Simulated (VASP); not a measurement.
# Cu3Sb (Fm-3m) in VASP: settings compared

Cu3Sb is run at these levels: PBEsol, LDA; tasks: single point.

All numbers are computed with VASP 6.6.1; they aren't measurements. Logs are shortened: lines on timing, memory, paths and dates and some standing lists are left out, and cuts for length are marked.

## 1. The cell of the first run

It takes space group Fm-3m (No. 225, cubic). The conventional cell has a = 6.357 Å, b = 6.357 Å, c = 6.357 Å, α = 90.00°, β = 90.00°, γ = 90.00°. Within 3.6 Å of Cu (site symmetry m-3m) lie 8 Cu at 2.75 Å and 6 Sb at 3.18 Å. Within 3.6 Å of Cu (site symmetry -43m) lie 10 Cu at 2.75 to 3.18 Å and 4 Sb at 2.75 Å. Within 3.6 Å of Sb (site symmetry m-3m) lie 14 Cu at 2.75 to 3.18 Å.

## 2. Single point, PBEsol (strained)

INCAR reads:

```
SYSTEM = Cu3Sb
ALGO = Normal
EDIFF = 1E-6
ENCUT = 520
GGA = PS
ISIF = 2
ISMEAR = 0
LASPH = .True.
LCHARG = .False.
LREAL = .False.
LWAVE = .False.
NBANDS = 27
NELM = 100
PREC = Accurate
SIGMA = 0.1
```

KPOINTS reads:

```
k-points
0
Gamma
  12 12 12
  0 0 0
```

POSCAR reads:

```
Cu3Sb
1.0
    0.0000000000      3.1786352872      3.1786352872
    3.1786352872      0.0000000000      3.1786352872
    3.1786352872      3.1786352872      0.0000000000
Cu Sb
3 1
Direct
    0.5000000000      0.5000000000      0.5000000000
    0.2500000000      0.2500000000      0.2500000000
    0.7500000000      0.7500000000      0.7500000000
    0.0000000000      0.0000000000      0.0000000000
```

Potentials or basis: VASP PAW PBE potentials, release 64 (Cu, Sb).

On the command line:

```sh
$ cat potpaw_PBE.64/Cu/POTCAR potpaw_PBE.64/Sb/POTCAR > POTCAR
$ mpirun -np 1 vasp_std > vasp.out
```

OUTCAR:

```text
SYSTEM = Cu3Sb
   EDIFF = 1E-6
   ENCUT = 520
   GGA = PS
   ISIF = 2
   ISMEAR = 0
   LASPH = .True.
   LREAL = .False.
   NELM = 100
   PREC = Accurate

 ion  position               nearest neighbor table
   1  0.500  0.500  0.500-   2 2.75   2 2.75   2 2.75   2 2.75   3 2.75   3 2.75   3 2.75   3 2.75
                             4 3.18   4 3.18   4 3.18   4 3.18   4 3.18   4 3.18
   2  0.250  0.250  0.250-   4 2.75   4 2.75   4 2.75   1 2.75   4 2.75   1 2.75   1 2.75   1 2.75

   3  0.750  0.750  0.750-   1 2.75   1 2.75   1 2.75   1 2.75   4 2.75   4 2.75   4 2.75   4 2.75

   4  0.000  0.000  0.000-   3 2.75   3 2.75   3 2.75   2 2.75   3 2.75   2 2.75   2 2.75   2 2.75
                             1 3.18   1 3.18   1 3.18   1 3.18   1 3.18   1 3.18

  LATTYP: Found a face centered cubic cell.
 ALAT       =     6.3572705744

  Lattice vectors:

 A1 = (   0.0000000000,   3.1786352872,   3.1786352872)
 A2 = (   3.1786352872,   0.0000000000,   3.1786352872)
 A3 = (   3.1786352872,   3.1786352872,   0.0000000000)

Analysis of symmetry for initial positions (statically):
=====================================================================
 Subroutine PRICEL returns:
 Original cell was already a primitive cell.

 Routine SETGRP: Setting up the symmetry group for a
 face centered cubic supercell.

 Subroutine GETGRP returns: Found 48 space group operations
 (whereof 48 operations were pure point group operations)
 out of a pool of 48 trial point group operations.

The static configuration has the point symmetry O_h .

Analysis of symmetry for dynamics (positions and initial velocities):
=====================================================================
 Subroutine PRICEL returns:
 Original cell was already a primitive cell.

 Routine SETGRP: Setting up the symmetry group for a
 face centered cubic supercell.

 Subroutine GETGRP returns: Found 48 space group operations
 (whereof 48 operations were pure point group operations)
 out of a pool of 48 trial point group operations.

The dynamic configuration has the point symmetry O_h .

 Subroutine INISYM returns: Found 48 space group operations
 (whereof 48 operations are pure point group operations),
 and found     1 'primitive' translations

----------------------------------------------------------------------------------------

                                     Primitive cell

  volume of cell :      64.2321

  direct lattice vectors                    reciprocal lattice vectors
     0.000000000  3.178635287  3.178635287    -0.157300211  0.157300211  0.157300211
     3.178635287  0.000000000  3.178635287     0.157300211 -0.157300211  0.157300211
     3.178635287  3.178635287  0.000000000     0.157300211  0.157300211 -0.157300211

  length of vectors
     4.495269133  4.495269133  4.495269133     0.272451957  0.272451957  0.272451957

  position of ions in fractional coordinates (direct lattice)
     0.500000000  0.500000000  0.500000000
     0.250000000  0.250000000  0.250000000
     0.750000000  0.750000000  0.750000000
     0.000000000  0.000000000  0.000000000

  ion indices of the primitive-cell ions
   primitive index   ion index
                 1           1
                 2           2
                 3           3
                 4           4

----------------------------------------------------------------------------------------

 KPOINTS: k-points

Automatic generation of k-mesh.
 Grid dimensions read from file:
 generate k-points for:   12   12   12

 Generating k-lattice:

  Cartesian coordinates                     Fractional coordinates (reciprocal lattice)
    -0.013108351  0.013108351  0.013108351     0.083333333  0.000000000  0.000000000
     0.013108351 -0.013108351  0.013108351     0.000000000  0.083333333  0.000000000
     0.013108351  0.013108351 -0.013108351     0.000000000  0.000000000  0.083333333

  Length of vectors
     0.022704330  0.022704330  0.022704330

  Shift w.r.t. Gamma in fractional coordinates (k-lattice)
     0.000000000  0.000000000  0.000000000

 Subroutine IBZKPT returns following result:
 ===========================================

 Found     72 irreducible k-points:

 Following reciprocal coordinates:
            Coordinates               Weight
  0.000000  0.000000  0.000000      1.000000
  0.083333  0.000000  0.000000      8.000000
  0.166667  0.000000  0.000000      8.000000
  0.250000  0.000000  0.000000      8.000000
  0.333333  0.000000  0.000000      8.000000
  0.416667  0.000000  0.000000      8.000000
[... 16 lines left out ...]
  0.500000  0.166667  0.000000     24.000000
 -0.416667  0.166667  0.000000     24.000000
 [... further k-points ...]
   k-points           NKPTS =     72   k-points in BZ     NKDIM =     72   number of bands    NBANDS=     27
   number of dos      NEDOS =    301   number of ions     NIONS =      4
   total plane-waves  NPLWV =  46656
   dimension x,y,z NGX =    36 NGY =   36 NGZ =   36
   dimension x,y,z NGXF=    72 NGYF=   72 NGZF=   72
   ions per type =               3   1
   NGX,Y,Z   is equivalent  to a cutoff of  13.31, 13.31, 13.31 a.u.
   NGXF,Y,Z  is equivalent  to a cutoff of  26.63, 26.63, 26.63 a.u.
 SYSTEM =  Cu3Sb
   PREC   = accura    normal or accurate (medium, high low for compatibility)
   ISTART =      0    job   : 0-new  1-cont  2-samecut
   ICHARG =      2    charge: 1-file 2-atom 10-const
   ISPIN  =      1    spin polarized calculation?
   LNONCOLLINEAR =      F non collinear calculations
   LSORBIT =      F    spin-orbit coupling
   LASPH  =      T    aspherical Exc in radial PAW
   ENCUT  =  520.0 eV  38.22 Ry    6.18 a.u.   8.36  8.36  8.36*2*pi/ulx,y,z
   NELM   =    100;   NELMIN=  2; NELMDL= -5     # of ELM steps
   EDIFF  = 0.1E-05   stopping-criterion for ELM
   LREAL  =      F    real-space projection
   EDIFFG = 0.1E-04   stopping-criterion for IOM
   NSW    =      0    number of steps for IOM
   IBRION =     -1    ionic relax: 0-MD 1-quasi-New 2-CG
   NFREE  =      0    steps in history (QN), initial steepest desc. (CG)
   ISIF   =      2    stress and relaxation
   ISYM   =      2    0-nonsym 1-usesym 2-fastsym
   POTIM  = 0.5000    time-step for ionic-motion
   TEBEG  =    0.0;   TEEND  =   0.0 temperature during run
   PSTRESS=    0.0 pullay stress
   NELECT =      38.0000    total number of electrons
   NUPDOWN=      -1.0000    fix difference up-down
   EMIN   =  10.00;   EMAX   =-10.00  energy-range for DOS
   EFERMI =   0.00;   METHOD = LEGACY
   ISMEAR =     0;   SIGMA  =   0.10  broadening in eV -4-tet -1-fermi 0-gaus
   EFERMI_NEDOS =   21; number of points for ismear=-14 and -15
   IALGO  =     38    algorithm
   IMIX   =      4    mixing-type and parameters
     AMIX     =   0.40;   BMIX     =  1.00
     AMIX_MAG =   1.60;   BMIX_MAG =  1.00
  volume/ion in A,a.u.               =      16.06       108.36
  Fermi-wavevector in a.u.,A,eV,Ry     =   1.374312  2.597073 25.697778  1.888733
  Thomas-Fermi vector in A             =   2.499750
   LORBIT       =      0    0 simple, 1 ext, 2 COOP (PROOUT), +10 PAW based schemes
   GGA     = PS    functional components
   LHFCALC =     F    Hartree Fock is set to
   AEXX    =    0.0000 exact exchange contribution
   IVDW    =     0    specifies the selected vdW correction
   LEPSILON=     F    determine dielectric tensor
   LRPA    =     F    only Hartree local field effects (RPA)
 non-spin polarized calculation
 Gauss-broadening in eV      SIGMA  =   0.10
  energy-cutoff  :      520.00
  volume of cell :       64.23
 maximum number of plane-waves:      1759
 NGX is ok and might be reduce to    36
   NGX = 17   NGY = 17   NGZ = 17

 number of electron      38.0000016 magnetization

 Free energy of the ion-electron system (eV)
  ---------------------------------------------------
  ext. energy  EPLUGINS =         0.00000000
  ---------------------------------------------------
  free energy    TOTEN  =       -16.60473862 eV

  energy without entropy =      -16.59855182  energy(sigma->0) =      -16.60164522

 E-fermi :   8.0105     XC(G=0): -11.6705

 val. band max:        7.9891426145   @ k =   0.1667   0.0833   0.0000
 cond. band min:       8.0296592076   @ k =  -0.3333   0.0833   0.0000
 fundamental gap:      0.0405165931
 Fermi energy:         8.0104849379

 k-point     1 :       0.0000    0.0000    0.0000
  band No.  band energies     occupation
      1      -4.0220      2.00000
      2       3.4011      2.00000
      3       3.4011      2.00000
      4       3.4011      2.00000
      5       3.9427      2.00000
      6       3.9427      2.00000
[... 19 lines left out ...]
     26      12.6030      0.00000
     27      12.6030      0.00000

 k-point     2 :       0.0833    0.0000    0.0000
  band No.  band energies     occupation
      1      -3.9570      2.00000
      2       3.2620      2.00000
      3       3.3978      2.00000
      4       3.3978      2.00000
      5       3.9719      2.00000
      6       3.9719      2.00000
[... 19 lines left out ...]
     26      12.5139      0.00000
     27      12.8511      0.00000

 k-point     3 :       0.1667    0.0000    0.0000
  band No.  band energies     occupation
      1      -3.7670      2.00000
      2       2.8603      2.00000
      3       3.3930      2.00000
      4       3.3930      2.00000
      5       4.0490      2.00000
      6       4.0490      2.00000
[... 19 lines left out ...]
     26      12.5855      0.00000
     27      14.2076      0.00000

 k-point     4 :       0.2500    0.0000    0.0000
  band No.  band energies     occupation
      1      -3.4691      2.00000
      2       2.2437      2.00000
      3       3.3942      2.00000
      4       3.3942      2.00000
      5       4.1506      2.00000
      6       4.1506      2.00000
[... 19 lines left out ...]
     26      13.1716      0.00000
     27      16.0055      0.00000
[... 516 lines left out ...]
      4       3.5395      2.00000
      5       4.0789      2.00000
      6       4.2481      2.00000
[... 19 lines left out ...]
     26      16.2171      0.00000
     27      17.5213      0.00000

 k-point    23 :       0.5000    0.1667    0.0000
  band No.  band energies     occupation
      1      -2.5383      2.00000
      2       1.0537      2.00000
      3       2.9949      2.00000
      4       3.5113      2.00000
      5       4.0455      2.00000
      6       4.2988      2.00000
[... 19 lines left out ...]
     26      16.2903      0.00000
     27      16.8484      0.00000

 k-point    24 :      -0.4167    0.1667    0.0000
  band No.  band energies     occupation
      1      -2.4940      2.00000
      2       0.9985      2.00000
      3       2.9434      2.00000
      4       3.4651      2.00000
      5       4.0397      2.00000
      6       4.3341      2.00000
[... 19 lines left out ...]
     26      14.8700      0.00000
     27      18.0480      0.00000

 [... further k-points ...]

------------------------ aborting loop because EDIFF is reached ----------------------------------------

  FORCE on cell =-STRESS in cart. coord.  units (eV):
  Direction    XX          YY          ZZ          XY          YZ          ZX
  --------------------------------------------------------------------------------------
  -------------------------------------------------------------------------------------
  Total       -3.8057693     -3.8057693     -3.8057693     -0.0000000      0.0000000      0.0000000
  in kB      -94.9294453    -94.9294453    -94.9294453     -0.0000000      0.0000000      0.0000000
  external PRESSURE =     -94.9294453 kB  Pullay stress =       0.0000000 kB

 VOLUME and BASIS-vectors are now :
 -----------------------------------------------------------------------------
  energy-cutoff  :      520.00
  volume of cell :       64.23
      direct lattice vectors                 reciprocal lattice vectors
     0.000000000  3.178635287  3.178635287    -0.157300211  0.157300211  0.157300211
     3.178635287  0.000000000  3.178635287     0.157300211 -0.157300211  0.157300211
     3.178635287  3.178635287  0.000000000     0.157300211  0.157300211 -0.157300211

 POSITION                                       TOTAL-FORCE (eV/Angst)
 -----------------------------------------------------------------------------------
      3.17864      3.17864      3.17864         0.000000      0.000000     -0.000000
      1.58932      1.58932      1.58932        -0.000000      0.000000     -0.000000
      4.76795      4.76795      4.76795         0.000000     -0.000000      0.000000
      0.00000      0.00000      0.00000         0.000000      0.000000     -0.000000
 -----------------------------------------------------------------------------------
    total drift:                                0.000000      0.000000      0.000000

  FREE ENERGIE OF THE ION-ELECTRON SYSTEM (eV)
  ---------------------------------------------------
  free  energy   TOTEN  =       -16.6047386203 eV

  energy  without entropy=      -16.5985518162  energy(sigma->0) =      -16.60164522
```

Wall time 88 s (1 thread of Intel Xeon 6975P-C (Granite Rapids), shared host); peak memory 0.26 GiB.

What came out:

* Free energy: -16.6047 eV
* Pressure: -9.5 GPa
* Band gap on the k mesh: zero (bands 19 and 20 overlap by 1.17 eV)

Caveat: the cell differs from its parent crystal (strained); the cell stands under tension; the PAW data sets were made with another functional, which shifts forces and pressure a little; spin-orbit coupling is left out, which moves the levels of the heavy elements.

## 3. Single point, LDA (strained)

INCAR reads:

```
  PREC = Accurate
  ENCUT = 520
  EDIFF = 1E-7
  ISMEAR = 0
  SIGMA = 0.1
  LREAL = F
  LASPH = T
  NELM = 100
  ALGO = Normal
  ISIF = 2
  LWAVE = F
  LCHARG = F
  NBANDS = 27
```

KPOINTS reads:

```
regular mesh
0
Gamma
  12 12 12
```

POSCAR reads:

```
Cu3Sb
1.0
    0.0000000000      3.1206098619      3.1206098619
    3.1206098619      0.0000000000      3.1206098619
    3.1206098619      3.1206098619      0.0000000000
Cu Sb
3 1
Direct
    0.5000000000      0.5000000000      0.5000000000
    0.2500000000      0.2500000000      0.2500000000
    0.7500000000      0.7500000000      0.7500000000
    0.0000000000      0.0000000000      0.0000000000
```

Potentials or basis: VASP PAW LDA potentials, release 64 (Cu, Sb).

On the command line:

```sh
$ cat potpaw_LDA.64/Cu/POTCAR potpaw_LDA.64/Sb/POTCAR > POTCAR
$ mpirun -np 1 vasp_std > vasp.out
```

Wall time 87 s (1 thread of Intel Xeon 6975P-C (Granite Rapids), shared host); peak memory 0.23 GiB.

It converged, with:

| Quantity | Value |
| --- | --- |
| Free energy | -18.0202 eV |
| Pressure | -8.8 GPa |
| Band gap on the k mesh | zero (bands 19 and 20 overlap by 1.20 eV) |

Levels at points of the mesh, in eV from the Fermi level:
```
           k point  band 15  band 16  band 17  band 18  band 19  band 20  band 21  band 22  band 23  band 24
(0.00, 0.00, 0.00)    -2.72    -2.72    -1.00     0.61     0.61     0.61     2.68     2.68     2.68     3.34
(0.50, 0.00, 0.00)    -2.74    -2.74    -2.63    -0.30     0.03     0.03     1.71     1.71     2.81     7.27
(0.50, 0.50, 0.00)    -2.93    -2.78    -2.76    -2.65    -2.65    -0.59     0.56     7.63     7.63     8.02
```

Caveat: the cell differs from its parent crystal (strained); the cell stands under tension; spin-orbit coupling is left out, which moves the levels of the heavy elements.

The gap in the log of VASP goes by the Fermi energy; the results here count the filled bands.